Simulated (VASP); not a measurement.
# LiBH4 (P6_3mc) in VASP: settings compared

Aim: see how the results for LiBH4 move with the level of theory and the settings. Levels: LDA, PBE0. Tasks: single point.

Everything below comes from runs of VASP 6.6.1. Logs are shortened: lines on timing, memory, paths and dates and some standing lists are left out, and cuts for length are marked.

### Step 1. The cell of the first run

Symmetry: P6_3mc, No. 186, hexagonal system. The conventional cell has a = 4.203 Å, b = 4.203 Å, c = 7.420 Å, α = 90.00°, β = 90.00°, γ = 120.00°. Li (site symmetry 3m) has 7 H at 1.91 to 2.11 Å and 3 B at 2.50 Å within 2.5 Å. Within 1.6 Å of B (site symmetry 3m) lie 4 H at 1.22 Å. H (site symmetry 3m) has 1 B at 1.22 Å within 1.6 Å. Within 1.6 Å of H (site symmetry m) lie 1 B at 1.22 Å.

### Step 2. Single point, LDA

INCAR

```
  PREC = Accurate
  ENCUT = 520
  EDIFF = 1E-6
  ISMEAR = 0
  SIGMA = 0.01
  LREAL = F
  LASPH = T
  NELM = 60
  ALGO = Normal
  ISIF = 2
  LWAVE = F
  LCHARG = F
  NBANDS = 22
  LUSENCCL = F
```

KPOINTS

```
regular mesh
0
Gamma
  6 6 2
```

POSCAR

```
LiBH4
1.0
    4.2027826574      0.0000000000      0.0000000000
   -2.1013913287      3.6397165479      0.0000000000
    0.0000000000      0.0000000000      7.4201176300
Li B H
2 2 8
Direct
    0.3333333300      0.6666666700      0.1139537700
    0.6666666700      0.3333333300      0.6139537700
    0.3333333300      0.6666666700      0.5355972800
    0.6666666700      0.3333333300      0.0355972800
    0.3333333300      0.6666666700      0.3712784000
    0.6666666700      0.3333333300      0.8712784000
    0.1751614100      0.3503228200      0.5913821800
    0.6496771800      0.8248385900      0.5913821800
    0.1751614100      0.8248385900      0.5913821800
    0.8248385900      0.6496771800      0.0913821800
    0.3503228200      0.1751614100      0.0913821800
    0.8248385900      0.1751614100      0.0913821800
```

Potentials or basis: VASP PAW LDA potentials, release 64 (Li_sv, B, H).

Started as:

```bash
$ cat potpaw_LDA.64/Li_sv/POTCAR potpaw_LDA.64/B/POTCAR potpaw_LDA.64/H/POTCAR > POTCAR
$ mpirun -np 1 vasp_std > vasp.out
```

OUTCAR:

```text
PREC = Accurate
   ENCUT = 520
   EDIFF = 1E-6
   ISMEAR = 0
   LREAL = F
   LASPH = T
   NELM = 60
   ISIF = 2

 ion  position               nearest neighbor table
   1  0.333  0.667  0.114-
   2  0.667  0.333  0.614-
   3  0.333  0.667  0.536-   5 1.22   9 1.22   8 1.22   7 1.22
   4  0.667  0.333  0.036-   6 1.22  12 1.22  11 1.22  10 1.22
   5  0.333  0.667  0.371-   3 1.22
   6  0.667  0.333  0.871-   4 1.22
   7  0.175  0.350  0.591-   3 1.22
   8  0.650  0.825  0.591-   3 1.22
   9  0.175  0.825  0.591-   3 1.22
  10  0.825  0.650  0.091-   4 1.22
  11  0.350  0.175  0.091-   4 1.22
  12  0.825  0.175  0.091-   4 1.22

  LATTYP: Found a hexagonal cell.
 ALAT       =     4.2027826574
 C/A-ratio  =     1.7655249474

  Lattice vectors:

 A1 = (   4.2027826574,   0.0000000000,   0.0000000000)
 A2 = (  -2.1013913287,   3.6397165479,   0.0000000000)
 A3 = (   0.0000000000,   0.0000000000,   7.4201176300)

Analysis of symmetry for initial positions (statically):
=====================================================================
 Subroutine PRICEL returns:
 Original cell was already a primitive cell.

 Routine SETGRP: Setting up the symmetry group for a
 hexagonal supercell.

 Subroutine GETGRP returns: Found 12 space group operations
 (whereof  6 operations were pure point group operations)
 out of a pool of 24 trial point group operations.

The static configuration has the point symmetry C_3v.
 The point group associated with its full space group is C_6v.

Analysis of symmetry for dynamics (positions and initial velocities):
=====================================================================
 Subroutine PRICEL returns:
 Original cell was already a primitive cell.

 Routine SETGRP: Setting up the symmetry group for a
 hexagonal supercell.

 Subroutine GETGRP returns: Found 12 space group operations
 (whereof  6 operations were pure point group operations)
 out of a pool of 24 trial point group operations.

The dynamic configuration has the point symmetry C_3v.
 The point group associated with its full space group is C_6v.

 Subroutine INISYM returns: Found 12 space group operations
 (whereof  6 operations are pure point group operations),
 and found     1 'primitive' translations

----------------------------------------------------------------------------------------

                                     Primitive cell

  volume of cell :     113.5051

  direct lattice vectors                    reciprocal lattice vectors
     4.202782657  0.000000000  0.000000000     0.237937596  0.137373335 -0.000000000
    -2.101391329  3.639716548  0.000000000     0.000000000  0.274746670  0.000000000
     0.000000000  0.000000000  7.420117630     0.000000000 -0.000000000  0.134768753

  length of vectors
     4.202782657  4.202782657  7.420117630     0.274746670  0.274746670  0.134768753

  position of ions in fractional coordinates (direct lattice)
     0.333333330  0.666666670  0.113953770
     0.666666670  0.333333330  0.613953770
     0.333333330  0.666666670  0.535597280
     0.666666670  0.333333330  0.035597280
     0.333333330  0.666666670  0.371278400
     0.666666670  0.333333330  0.871278400
     0.175161410  0.350322820  0.591382180
     0.649677180  0.824838590  0.591382180
     0.175161410  0.824838590  0.591382180
     0.824838590  0.649677180  0.091382180
     0.350322820  0.175161410  0.091382180
     0.824838590  0.175161410  0.091382180

  ion indices of the primitive-cell ions
   primitive index   ion index
                 1           1
                 2           2
                 3           3
                 4           4
                 5           5
                 6           6
                 7           7
                 8           8
                 9           9
                10          10
                11          11
                12          12

----------------------------------------------------------------------------------------

 KPOINTS: regular mesh

Automatic generation of k-mesh.
 Grid dimensions read from file:
 generate k-points for:    6    6    2

 Generating k-lattice:

  Cartesian coordinates                     Fractional coordinates (reciprocal lattice)
     0.039656266  0.022895556 -0.000000000     0.166666667  0.000000000  0.000000000
     0.000000000  0.045791112  0.000000000     0.000000000  0.166666667  0.000000000
     0.000000000 -0.000000000  0.067384376     0.000000000  0.000000000  0.500000000

  Length of vectors
     0.045791112  0.045791112  0.067384376

  Shift w.r.t. Gamma in fractional coordinates (k-lattice)
     0.000000000  0.000000000  0.000000000

 Subroutine IBZKPT returns following result:
 ===========================================

 Found     14 irreducible k-points:

 Following reciprocal coordinates:
            Coordinates               Weight
  0.000000  0.000000  0.000000      1.000000
  0.166667  0.000000  0.000000      6.000000
  0.333333  0.000000  0.000000      6.000000
  0.500000  0.000000  0.000000      3.000000
  0.166667  0.166667  0.000000      6.000000
  0.333333  0.166667  0.000000     12.000000
  0.333333  0.333333  0.000000      2.000000
  0.000000  0.000000  0.500000      1.000000
  0.166667  0.000000  0.500000      6.000000
  0.333333  0.000000  0.500000      6.000000
  0.500000  0.000000  0.500000      3.000000
  0.166667  0.166667  0.500000      6.000000
  0.333333  0.166667  0.500000     12.000000
  0.333333  0.333333  0.500000      2.000000
   k-points           NKPTS =     14   k-points in BZ     NKDIM =     14   number of bands    NBANDS=     22
   number of dos      NEDOS =    301   number of ions     NIONS =     12
   total plane-waves  NPLWV =  57344
   dimension x,y,z NGX =    32 NGY =   32 NGZ =   56
   dimension x,y,z NGXF=    64 NGYF=   64 NGZF=  112
   ions per type =               2   2   8
   NGX,Y,Z   is equivalent  to a cutoff of  12.66, 12.66, 12.55 a.u.
   NGXF,Y,Z  is equivalent  to a cutoff of  25.32, 25.32, 25.09 a.u.
 SYSTEM =  unknown system
   PREC   = accura    normal or accurate (medium, high low for compatibility)
   ISTART =      0    job   : 0-new  1-cont  2-samecut
   ICHARG =      2    charge: 1-file 2-atom 10-const
   ISPIN  =      1    spin polarized calculation?
   LNONCOLLINEAR =      F non collinear calculations
   LSORBIT =      F    spin-orbit coupling
   LASPH  =      T    aspherical Exc in radial PAW
   ENCUT  =  520.0 eV  38.22 Ry    6.18 a.u.   7.81  7.81 13.80*2*pi/ulx,y,z
   NELM   =     60;   NELMIN=  2; NELMDL= -5     # of ELM steps
   EDIFF  = 0.1E-05   stopping-criterion for ELM
   LREAL  =      F    real-space projection
   EDIFFG = 0.1E-04   stopping-criterion for IOM
   NSW    =      0    number of steps for IOM
   IBRION =     -1    ionic relax: 0-MD 1-quasi-New 2-CG
   NFREE  =      0    steps in history (QN), initial steepest desc. (CG)
   ISIF   =      2    stress and relaxation
   ISYM   =      2    0-nonsym 1-usesym 2-fastsym
   POTIM  = 0.5000    time-step for ionic-motion
   TEBEG  =    0.0;   TEEND  =   0.0 temperature during run
   PSTRESS=    0.0 pullay stress
   NELECT =      20.0000    total number of electrons
   NUPDOWN=      -1.0000    fix difference up-down
   EMIN   =  10.00;   EMAX   =-10.00  energy-range for DOS
   EFERMI =   0.00;   METHOD = LEGACY
   ISMEAR =     0;   SIGMA  =   0.01  broadening in eV -4-tet -1-fermi 0-gaus
   EFERMI_NEDOS =   21; number of points for ismear=-14 and -15
   IALGO  =     38    algorithm
   IMIX   =      4    mixing-type and parameters
     AMIX     =   0.40;   BMIX     =  1.00
     AMIX_MAG =   1.60;   BMIX_MAG =  1.00
  volume/ion in A,a.u.               =       9.46        63.83
  Fermi-wavevector in a.u.,A,eV,Ry     =   0.917797  1.734384 11.460873  0.842350
  Thomas-Fermi vector in A             =   2.042806
   LORBIT       =      0    0 simple, 1 ext, 2 COOP (PROOUT), +10 PAW based schemes
   GGA     = CA    functional components
   LHFCALC =     F    Hartree Fock is set to
   AEXX    =    0.0000 exact exchange contribution
   IVDW    =     0    specifies the selected vdW correction
   LEPSILON=     F    determine dielectric tensor
   LRPA    =     F    only Hartree local field effects (RPA)
 non-spin polarized calculation
 Gauss-broadening in eV      SIGMA  =   0.01
  energy-cutoff  :      520.00
  volume of cell :      113.51
 maximum number of plane-waves:      3072
 NGX is ok and might be reduce to    32
   NGX = 15   NGY = 15   NGZ = 27

 number of electron      19.9999995 magnetization

 Free energy of the ion-electron system (eV)
  ---------------------------------------------------
  ext. energy  EPLUGINS =         0.00000000
  ---------------------------------------------------
  free energy    TOTEN  =       -50.26871315 eV

  energy without entropy =      -50.26871315  energy(sigma->0) =      -50.26871315

 E-fermi :  -3.5832     XC(G=0):  -7.5697

 val. band max:       -3.6560001373   @ k =   0.0000   0.0000   0.0000
 cond. band min:       2.7431381380   @ k =   0.5000   0.0000   0.0000
 fundamental gap:      6.3991382753
 Fermi energy:        -3.5831813939

 k-point     1 :       0.0000    0.0000    0.0000
  band No.  band energies     occupation
      1     -46.0256      2.00000
      2     -46.0254      2.00000
      3     -10.3130      2.00000
      4      -9.7422      2.00000
      5      -5.6086      2.00000
      6      -3.8822      2.00000
[... 14 lines left out ...]
     21       8.7425      0.00000
     22       8.7738      0.00000

 k-point     2 :       0.1667    0.0000    0.0000
  band No.  band energies     occupation
      1     -46.0254      2.00000
      2     -46.0253      2.00000
      3     -10.1583      2.00000
      4      -9.6285      2.00000
      5      -5.5069      2.00000
      6      -4.3306      2.00000
[... 292 lines left out ...]
 k-point    14 :       0.3333    0.3333    0.5000
  band No.  band energies     occupation
      1     -46.0250      2.00000
      2     -46.0250      2.00000
      3      -9.2610      2.00000
      4      -9.2610      2.00000
      5      -5.8791      2.00000
      6      -5.8791      2.00000
[... 14 lines left out ...]
     21       9.4550      0.00000
     22       9.4550      0.00000

------------------------ aborting loop because EDIFF is reached ----------------------------------------

  FORCE on cell =-STRESS in cart. coord.  units (eV):
  Direction    XX          YY          ZZ          XY          YZ          ZX
  --------------------------------------------------------------------------------------
  -------------------------------------------------------------------------------------
  Total       -1.3950065     -1.3950065     -0.9288814      0.0000000      0.0000000      0.0000000
  in kB      -19.6911710    -19.6911710    -13.1115955      0.0000000      0.0000000      0.0000000
  external PRESSURE =     -17.4979792 kB  Pullay stress =       0.0000000 kB

 VOLUME and BASIS-vectors are now :
 -----------------------------------------------------------------------------
  energy-cutoff  :      520.00
  volume of cell :      113.51
      direct lattice vectors                 reciprocal lattice vectors
     4.202782657  0.000000000  0.000000000     0.237937596  0.137373335 -0.000000000
    -2.101391329  3.639716548  0.000000000     0.000000000  0.274746670  0.000000000
     0.000000000  0.000000000  7.420117630     0.000000000 -0.000000000  0.134768753

 POSITION                                       TOTAL-FORCE (eV/Angst)
 -----------------------------------------------------------------------------------
     -0.00000      2.42648      0.84555        -0.000000     -0.000000     -0.027928
      2.10139      1.21324      4.55561        -0.000000     -0.000000     -0.027928
     -0.00000      2.42648      3.97419        -0.000000     -0.000000      0.028483
      2.10139      1.21324      0.26414        -0.000000     -0.000000      0.028483
     -0.00000      2.42648      2.75493        -0.000000     -0.000000     -0.100960
      2.10139      1.21324      6.46499        -0.000000     -0.000000     -0.100960
      0.00000      1.27508      4.38813        -0.000000     -0.123763      0.033468
      0.99714      3.00218      4.38813         0.107182      0.061881      0.033468
     -0.99714      3.00218      4.38813        -0.107182      0.061881      0.033468
      2.10139      2.36464      0.67807        -0.000000      0.123763      0.033468
      1.10425      0.63754      0.67807        -0.107182     -0.061881      0.033468
      3.09853      0.63754      0.67807         0.107182     -0.061881      0.033468
 -----------------------------------------------------------------------------------
    total drift:                               -0.000014      0.000007     -0.000704

  FREE ENERGIE OF THE ION-ELECTRON SYSTEM (eV)
  ---------------------------------------------------
  free  energy   TOTEN  =       -50.2687131493 eV

  energy  without entropy=      -50.2687131493  energy(sigma->0) =      -50.26871315
```

It took 32 s on 1 × NVIDIA H100 80GB with 1 thread of AMD EPYC 7R13 (Zen 3), shared host; peak memory 1.3 GiB.

Results:

```
Free energy            : -50.2687 eV
Largest force          : 0.128 eV/Å
Band gap on the k mesh : 6.40 eV (least direct gap 6.54 eV)
```

Forces in eV/Å, atoms in the order of the input:
```
Li   0.000  0.000 -0.028
Li   0.000  0.000 -0.028
B    0.000  0.000  0.028
B    0.000  0.000  0.028
H    0.000  0.000 -0.101
H    0.000  0.000 -0.101
H    0.000 -0.124  0.033
H    0.107  0.062  0.033
H   -0.107  0.062  0.033
H    0.000  0.124  0.033
H   -0.107 -0.062  0.033
H    0.107 -0.062  0.033
```

Caveat: the k points lie up to 0.42 Å⁻¹ apart; the cutoff is under 1.25 times the usual one of these potentials, so pressure, stress and relaxed cells hold a basis-set (Pulay) error. A k mesh can miss the band edges.

### Step 3. Single point, PBE0

POSCAR is that of step 2.

INCAR.step1

```
PREC = Accurate
ENCUT = 520
EDIFF = 1E-5
ISMEAR = 0
SIGMA = 0.01
LREAL = False
LASPH = True
NELM = 80
ALGO = Normal
ISIF = 2
LWAVE = True
LCHARG = False
NBANDS = 22
GGA = PE
LUSENCCL = False
```

INCAR.step2

```
PREC = Accurate
ENCUT = 520
EDIFF = 1E-6
ISMEAR = 0
SIGMA = 0.01
LREAL = False
LASPH = True
NELM = 80
ALGO = Normal
ISIF = 2
LWAVE = False
LCHARG = False
GGA = PE
LHFCALC = True
AEXX = 0.25
PRECFOCK = Fast
NBANDS = 22
ISTART = 1
LUSENCCL = False
```

KPOINTS

```
Automatic mesh
0
Gamma
  6 6 2
```

Potentials or basis: VASP PAW PBE potentials, release 64 (Li_sv, B, H).

Started as:

```bash
$ cat potpaw_PBE.64/Li_sv/POTCAR potpaw_PBE.64/B/POTCAR potpaw_PBE.64/H/POTCAR > POTCAR
$ cp INCAR.step1 INCAR
$ mpirun -np 1 vasp_std > vasp.out
$ cp INCAR.step2 INCAR
$ mpirun -np 1 vasp_std > vasp.out
```

Run time: 15 min. Hardware: 1 × NVIDIA H100 80GB with 1 thread of AMD EPYC 7R13 (Zen 3), shared host; peak memory 1.3 GiB.

It converged, with:

| Property | Result |
| --- | --- |
| Free energy | -56.3323 eV |
| Largest force | 0.100 eV/Å |
| Band gap on the k mesh | 8.84 eV (least direct gap 9.01 eV) |

Forces in eV/Å, atoms in the order of the input:
```
Li   0.000  0.000  0.009
Li   0.000  0.000  0.009
B    0.000  0.000  0.000
B    0.000  0.000  0.000
H    0.000  0.000  0.089
H    0.000  0.000  0.089
H    0.000  0.094 -0.033
H   -0.082 -0.047 -0.033
H    0.082 -0.047 -0.033
H    0.000 -0.094 -0.033
H    0.082  0.047 -0.033
H   -0.082  0.047 -0.033
```

Levels at points of the mesh, in eV from the valence-band top:
| k point | band 8 | band 9 | band 10 | band 11 | band 12 | band 13 |
| --- | --- | --- | --- | --- | --- | --- |
| (0.00, 0.00, 0.00) | -0.02 | 0.00 | 0.00 | 9.01 | 9.68 | 10.47 |
| (0.50, 0.00, 0.00) | -0.63 | -0.42 | -0.39 | 8.84 | 9.37 | 10.59 |
| (0.00, 0.00, 0.50) | -0.01 | -0.01 | -0.01 | 9.54 | 9.54 | 10.60 |
| (0.50, 0.00, 0.50) | -0.67 | -0.51 | -0.51 | 9.01 | 9.01 | 10.66 |

Caveat: the k points lie up to 0.42 Å⁻¹ apart; the cutoff is under 1.25 times the usual one of these potentials, so pressure, stress and relaxed cells hold a basis-set (Pulay) error; the PAW data sets were made with another functional, which shifts forces and pressure a little. A k mesh can miss the band edges.
